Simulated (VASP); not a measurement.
# LiSi15C15 (a cell with a defect) in VASP: a series of runs

LiSi15C15 (a cell with a defect) is run at these levels: PBE; tasks: single point.

All numbers are computed with VASP 6.6.1; they aren't measurements. Logs are shortened: lines on timing, memory, paths and dates and some standing lists are left out, and cuts for length are marked.

## 1. The cell of the first run

The cell holds a defect, 31 atoms: a = 6.188 Å, b = 6.188 Å, c = 10.129 Å, α = 90.00°, β = 90.00°, γ = 120.00°.

## 2. Single point, PBE

The input, INCAR:

```
SYSTEM = LiSi15C15
  PREC = Accurate
  ENCUT = 650
  EDIFF = 1E-6
  ISMEAR = 0
  SIGMA = 0.01
  LREAL = Auto
  LASPH = .TRUE.
  NELM = 120
  ALGO = Normal
  ISIF = 2
  LWAVE = .FALSE.
  LCHARG = .FALSE.
  GGA = PE
  NELECT = 124.0
  NBANDS = 82
  GGA_COMPAT = .FALSE.
```

The input, KPOINTS:

```
Automatic mesh
0
Gamma
  1 1 1
  0.25 0.25 0.25
```

The input, POSCAR:

```
LiSi15C15
1.0
    6.1882622162      0.0000000581      0.0000000000
   -3.0941311584      5.3591922554      0.0000000000
    0.0000000000      0.0000000000     10.1293014705
Si Li C
15 1 15
Direct
    0.3333333350      0.1666666700      0.9378448200
    0.0000000000      0.0000000000      0.6878996800
    0.0000000000      0.0000000000      0.1878996800
    0.3333333350      0.6666666700      0.9378448200
    0.1666666650      0.8333333300      0.4378448200
    0.0000000000      0.5000000000      0.6878996800
    0.0000000000      0.5000000000      0.1878996800
    0.8333333350      0.1666666700      0.9378448200
    0.6666666650      0.3333333300      0.4378448200
    0.5000000000      0.0000000000      0.6878996800
    0.5000000000      0.0000000000      0.1878996800
    0.8333333350      0.6666666700      0.9378448200
    0.6666666650      0.8333333300      0.4378448200
    0.5000000000      0.5000000000      0.6878996800
    0.5000000000      0.5000000000      0.1878996800
    0.1666666650      0.3333333300      0.4378448200
    0.3333333350      0.1666666700      0.7498067800
    0.1666666650      0.3333333300      0.2498067800
    0.0000000000      0.0000000000      0.0004477300
    0.3333333350      0.6666666700      0.7498067800
    0.1666666650      0.8333333300      0.2498067800
    0.0000000000      0.5000000000      0.5004477300
    0.0000000000      0.5000000000      0.0004477300
    0.8333333350      0.1666666700      0.7498067800
    0.6666666650      0.3333333300      0.2498067800
    0.5000000000      0.0000000000      0.5004477300
    0.5000000000      0.0000000000      0.0004477300
    0.8333333350      0.6666666700      0.7498067800
    0.6666666650      0.8333333300      0.2498067800
    0.5000000000      0.5000000000      0.5004477300
    0.5000000000      0.5000000000      0.0004477300
```

Potentials or basis: VASP PAW PBE potentials, release 64 (Si, Li_sv, C).

The run is started by

```sh
$ cat potpaw_PBE.64/Si/POTCAR potpaw_PBE.64/Li_sv/POTCAR potpaw_PBE.64/C/POTCAR > POTCAR
$ mpirun -np 1 vasp_std > vasp.out
```

OUTCAR:

```text
SYSTEM = LiSi15C15
   PREC = Accurate
   ENCUT = 650
   EDIFF = 1E-6
   ISMEAR = 0
   LREAL = Auto
   LASPH = .TRUE.
   NELM = 120
   ISIF = 2
   GGA = PE
   NELECT = 124.0

 ion  position               nearest neighbor table
   1  0.333  0.167  0.938-  31 1.90  27 1.90  19 1.90  17 1.90   4 3.09   4 3.09  12 3.09  12 3.09
                             8 3.09   8 3.09  14 3.10  10 3.10   2 3.10  15 3.10  11 3.10   3 3.10
   2  0.000  0.000  0.688-  28 1.89  24 1.89  17 1.89   6 3.09   6 3.09  14 3.09  14 3.09  10 3.09
                            10 3.09  12 3.10   8 3.10   1 3.10   5 3.10  13 3.10
   3  0.000  0.000  0.188-  18 1.89  21 1.89  29 1.89  19 1.90   7 3.09   7 3.09  15 3.09  15 3.09
                            11 3.09  11 3.09   5 3.10  13 3.10  12 3.10   8 3.10   1 3.10
   4  0.333  0.667  0.938-  27 1.90  31 1.90  23 1.90  20 1.90   1 3.09   1 3.09   8 3.09   8 3.09
                            12 3.09  12 3.09  10 3.10  14 3.10   6 3.10  11 3.10  15 3.10   7 3.10
   5  0.167  0.833  0.438-  22 1.90  26 1.90  21 1.90   9 3.09   9 3.09  13 3.09  13 3.09   7 3.10
                             3 3.10  11 3.10   6 3.10   2 3.10  10 3.10
   6  0.000  0.500  0.688-  24 1.89  28 1.89  20 1.89  22 1.90   2 3.09   2 3.09  10 3.09  10 3.09
                            14 3.09  14 3.09   8 3.10  12 3.10   4 3.10   5 3.10   9 3.10
   7  0.000  0.500  0.188-  21 1.89  18 1.89  25 1.89  23 1.90   3 3.09   3 3.09  11 3.09  11 3.09
                            15 3.09  15 3.09   5 3.10   9 3.10   8 3.10  12 3.10   4 3.10
   8  0.833  0.167  0.938-  23 1.90  19 1.90  27 1.90  24 1.90  12 3.09  12 3.09   4 3.09   4 3.09
                             1 3.09   1 3.09   6 3.10   2 3.10  10 3.10   7 3.10   3 3.10  11 3.10
   9  0.667  0.333  0.438-  26 1.90  30 1.90  22 1.90  25 1.90  13 3.09  13 3.09   5 3.09   5 3.09
                            11 3.10  15 3.10   7 3.10  10 3.10  14 3.10   6 3.10
  10  0.500  0.000  0.688-  20 1.89  17 1.89  24 1.89  26 1.90  14 3.09  14 3.09   6 3.09   6 3.09
                             2 3.09   2 3.09   4 3.10   1 3.10   8 3.10   9 3.10  13 3.10   5 3.10
  11  0.500  0.000  0.188-  25 1.89  29 1.89  21 1.89  27 1.90  15 3.09  15 3.09   7 3.09   7 3.09
                             3 3.09   3 3.09   9 3.10  13 3.10   5 3.10   4 3.10   1 3.10   8 3.10
  12  0.833  0.667  0.938-  19 1.90  23 1.90  31 1.90  28 1.90   8 3.09   8 3.09   1 3.09   1 3.09
                             4 3.09   4 3.09   2 3.10   6 3.10  14 3.10   3 3.10   7 3.10  15 3.10
  13  0.667  0.833  0.438-  30 1.90  26 1.90  29 1.90   9 3.09   9 3.09   5 3.09   5 3.09  15 3.10
                            11 3.10   3 3.10  14 3.10  10 3.10   2 3.10
  14  0.500  0.500  0.688-  17 1.89  20 1.89  28 1.89  30 1.90  10 3.09  10 3.09   2 3.09   2 3.09
                             6 3.09   6 3.09   1 3.10   4 3.10  12 3.10  13 3.10   9 3.10
  15  0.500  0.500  0.188-  29 1.89  25 1.89  18 1.89  31 1.90  11 3.09  11 3.09   3 3.09   3 3.09
                             7 3.09   7 3.09  13 3.10   9 3.10   1 3.10   4 3.10  12 3.10
  16  0.167  0.333  0.438-  22 1.90  30 1.90  18 1.90
  17  0.333  0.167  0.750-  14 1.89  10 1.89   2 1.89   1 1.90
  18  0.167  0.333  0.250-   3 1.89   7 1.89  15 1.89  16 1.90
  19  0.000  0.000  0.000-  12 1.90   8 1.90   1 1.90   3 1.90
  20  0.333  0.667  0.750-  10 1.89  14 1.89   6 1.89   4 1.90
  21  0.167  0.833  0.250-   7 1.89   3 1.89  11 1.89   5 1.90
  22  0.000  0.500  0.500-   5 1.90  16 1.90   9 1.90   6 1.90
  23  0.000  0.500  0.000-   8 1.90  12 1.90   4 1.90   7 1.90
  24  0.833  0.167  0.750-   6 1.89   2 1.89  10 1.89   8 1.90
  25  0.667  0.333  0.250-  11 1.89  15 1.89   7 1.89   9 1.90
  26  0.500  0.000  0.500-   9 1.90  13 1.90   5 1.90  10 1.90
  27  0.500  0.000  0.000-   4 1.90   1 1.90   8 1.90  11 1.90
[... 204 lines left out ...]
   AEXX    =    0.0000 exact exchange contribution
   IVDW    =     0    specifies the selected vdW correction
   LEPSILON=     F    determine dielectric tensor
   LRPA    =     F    only Hartree local field effects (RPA)
 non-spin polarized calculation
 Gauss-broadening in eV      SIGMA  =   0.01
  energy-cutoff  :      650.00
  volume of cell :      335.93
 maximum number of plane-waves:     12640
 NGX is ok and might be reduce to    54
   NGX = 25   NGY = 25   NGZ = 43

 number of electron     124.0000011 magnetization

 Free energy of the ion-electron system (eV)
  ---------------------------------------------------
  ext. energy  EPLUGINS =         0.00000000
  ---------------------------------------------------
  free energy    TOTEN  =      -219.35050275 eV

  energy without entropy =     -219.35050275  energy(sigma->0) =     -219.35050275

 E-fermi :   8.1202     XC(G=0): -11.1248

 val. band max:        7.9465979197   @ k =  -0.2500  -0.2500   0.2500
 cond. band min:       9.1162906544   @ k =   0.5000   0.2500   0.2500
 fundamental gap:      1.1696927347
 Fermi energy:         8.1201986037

 k-point     1 :       0.2500    0.2500    0.2500
  band No.  band energies     occupation
      1     -35.2089      2.00000
      2      -7.1931      2.00000
      3      -6.4096      2.00000
      4      -6.2066      2.00000
      5      -6.1070      2.00000
      6      -5.5280      2.00000
[... 220 lines left out ...]
     73      12.8400      0.00000
     74      12.9661      0.00000
 [bands above 74 left out]

------------------------ aborting loop because EDIFF is reached ----------------------------------------

  FORCE on cell =-STRESS in cart. coord.  units (eV):
  Direction    XX          YY          ZZ          XY          YZ          ZX
  --------------------------------------------------------------------------------------
  -------------------------------------------------------------------------------------
  Total        7.4215907      0.0337724     13.4986252      0.0000001      2.1280405     -0.0000000
  in kB       35.3964766      0.1610737     64.3802379      0.0000003     10.1494596     -0.0000001
  external PRESSURE =      33.3125961 kB  Pullay stress =       0.0000000 kB

 VOLUME and BASIS-vectors are now :
 -----------------------------------------------------------------------------
  energy-cutoff  :      650.00
  volume of cell :      335.93
      direct lattice vectors                 reciprocal lattice vectors
     6.188262216  0.000000058  0.000000000     0.161596254  0.093297643  0.000000000
    -3.094131158  5.359192255  0.000000000    -0.000000002  0.186595283  0.000000000
     0.000000000  0.000000000 10.129301470     0.000000000  0.000000000  0.098723491

 POSITION                                       TOTAL-FORCE (eV/Angst)
 -----------------------------------------------------------------------------------
      1.54707      0.89320      9.49971        -0.272122     -0.009749      0.178178
      0.00000      0.00000      6.96794         0.000000     -0.567857     -0.505818
      0.00000      0.00000      1.90329        -0.000000      1.701408      0.537949
     -0.00000      3.57279      9.49971         0.000000     -0.128455     -0.220774
     -1.54707      4.46599      4.43506         0.538101     -2.092329      0.541371
     -1.54707      2.67960      6.96794         0.100653      0.254118     -1.761511
[... 23 lines left out ...]
      1.54707      2.67960      5.06919         1.764345      1.440569      0.905758
      1.54707      2.67960      0.00454         0.289588      0.224820     -0.311553
 -----------------------------------------------------------------------------------
    total drift:                               -0.000003      0.003090     -0.063002

  FREE ENERGIE OF THE ION-ELECTRON SYSTEM (eV)
  ---------------------------------------------------
  free  energy   TOTEN  =      -219.3505027465 eV

  energy  without entropy=     -219.3505027465  energy(sigma->0) =     -219.35050275
```

OSZICAR:

```text
N       E                     dE             d eps       ncg     rms          rms(c)
DAV:   1     0.511704728647E+03    0.51170E+03   -0.64387E+04   492   0.165E+03
DAV:   2    -0.192477982790E+03   -0.70418E+03   -0.67053E+03   608   0.275E+02
DAV:   3    -0.245977584218E+03   -0.53500E+02   -0.53060E+02   656   0.725E+01
DAV:   4    -0.248384838841E+03   -0.24073E+01   -0.24020E+01   760   0.137E+01
DAV:   5    -0.248478854007E+03   -0.94015E-01   -0.93995E-01   680   0.222E+00    0.333E+01
DAV:   6    -0.219580705585E+03    0.28898E+02   -0.10256E+02   568   0.254E+01    0.145E+01
DAV:   7    -0.219547992041E+03    0.32714E-01   -0.96034E+00   584   0.851E+00    0.680E+00
DAV:   8    -0.219397580485E+03    0.15041E+00   -0.13261E+00   576   0.295E+00    0.260E+00
DAV:   9    -0.219344467060E+03    0.53113E-01   -0.33135E-01   592   0.169E+00    0.640E-01
DAV:  10    -0.219349591164E+03   -0.51241E-02   -0.51478E-02   592   0.675E-01    0.287E-01
DAV:  11    -0.219350098918E+03   -0.50775E-03   -0.36895E-03   672   0.189E-01    0.163E-01
DAV:  12    -0.219350484318E+03   -0.38540E-03   -0.76505E-04   560   0.975E-02    0.442E-02
DAV:  13    -0.219350499962E+03   -0.15644E-04   -0.93340E-05   664   0.342E-02    0.156E-02
DAV:  14    -0.219350502143E+03   -0.21800E-05   -0.34592E-05   600   0.182E-02    0.692E-03
DAV:  15    -0.219350502746E+03   -0.60394E-06   -0.30872E-06   400   0.621E-03
   1 F= -.21935050E+03 E0= -.21935050E+03  d E =-.245538-133
```

Wall time 7.2 min (1 thread of Intel Xeon 8259CL, shared host); peak memory 0.54 GiB.

What came out:

| Item | Value |
| --- | --- |
| Free energy | -219.3505 eV |
| Largest force | 2.451 eV/Å |

Forces on the atoms (eV/Å):
```
Si  -0.272 -0.010  0.178
Si   0.000 -0.568 -0.506
Si   0.000  1.701  0.538
Si   0.000 -0.128 -0.221
Si   0.538 -2.092  0.541
Si   0.101  0.254 -1.762
Si   1.089 -1.082  0.978
Si   0.272 -0.010  0.178
Si   0.000  1.231  0.483
Si   0.000 -0.231 -0.572
Si   0.000  0.473  0.322
Si   0.000  0.183 -0.307
Si  -0.538 -2.092  0.541
Si  -0.101  0.254 -1.762
Si  -1.089 -1.082  0.978
Li   0.000 -0.528  0.206
C    0.071 -0.030  0.042
C    0.000 -0.364 -1.982
C    0.000 -0.364 -0.266
C    0.000  0.116  0.662
C   -0.344  0.258 -0.059
C   -1.764  1.441  0.906
C   -0.290  0.225 -0.312
C   -0.071 -0.030  0.042
C    0.000 -0.033 -0.347
C    0.000  0.530  0.398
C    0.000 -0.068  0.010
C    0.000  0.122  0.554
C    0.344  0.258 -0.059
C    1.764  1.441  0.906
C    0.290  0.225 -0.312
```

Caveat: the k points lie up to 0.59 Å⁻¹ apart; the cell carries a net charge on a neutralising background, which shifts energy and pressure; the cell is charged against a uniform background, so pressure and absolute levels hang on convention.

## 3. Single point, PBE

The input, INCAR:

```
ALGO = Normal
EDIFF = 1E-6
ENCUT = 650
GGA = PE
GGA_COMPAT = False
ISIF = 2
ISMEAR = 0
LASPH = True
LCHARG = True
LELF = True
LREAL = Auto
LVHAR = True
LWAVE = False
NBANDS = 82
NELECT = 122.0
NELM = 120
PREC = Accurate
SIGMA = 0.01
```

KPOINTS is that of step 2.

POSCAR is that of step 2.

Potentials or basis: VASP PAW PBE potentials, release 64 (Si, Li_sv, C).

The run is started by

```sh
$ cat potpaw_PBE.64/Si/POTCAR potpaw_PBE.64/Li_sv/POTCAR potpaw_PBE.64/C/POTCAR > POTCAR
$ mpirun -np 1 vasp_std > vasp.out
```

Wall time 10 min (1 thread of Intel Xeon 8259CL, shared host); peak memory 0.54 GiB.

Results (log left out):

```yaml
Free_energy: -234.3531 eV
Largest_force: 2.752 eV/Å
```

Forces in eV/Å, atoms in the order of the input:
```
Si  -0.120 -0.148  0.262
Si   0.000 -0.263  0.455
Si   0.000  0.270  0.338
Si   0.000  0.098 -0.102
Si   0.834 -1.512 -0.144
Si   0.599 -0.190 -0.691
Si  -0.031 -0.429  0.881
Si   0.120 -0.148  0.262
Si   0.000  0.233 -0.314
Si   0.000 -0.191 -0.153
Si   0.000  0.603  0.014
Si   0.000  0.147  0.265
Si  -0.834 -1.512 -0.144
Si  -0.599 -0.190 -0.691
Si   0.031 -0.429  0.881
Li   0.000 -0.967  0.792
C    0.029 -0.001 -0.476
C    0.000  0.297 -2.585
C    0.000  0.122 -0.089
C    0.000  0.053  0.247
C   -0.427  0.272  0.314
C   -2.271  1.428  0.615
C    0.085  0.035 -0.290
C   -0.029 -0.001 -0.476
C    0.000  0.043 -0.126
C    0.000  0.636  0.463
C    0.000 -0.091  0.018
C    0.000  0.100 -0.165
C    0.427  0.272  0.314
C    2.271  1.428  0.615
C   -0.085  0.035 -0.290
```

Levels at points of the mesh, in eV from the Fermi level:
```csv
k point,band 57,band 58,band 59,band 60,band 61,band 62,band 63,band 64,band 65,band 66
"(0.25, 0.25, 0.25)",-0.98,-0.86,-0.56,-0.35,0.00,0.12,1.98,2.44,3.89,4.24
```

Caveat: the k points lie up to 0.59 Å⁻¹ apart; the cell carries a net charge on a neutralising background, which shifts energy and pressure; the cell is charged against a uniform background, so pressure and absolute levels hang on convention.

(Continued in part 2 of 2.)
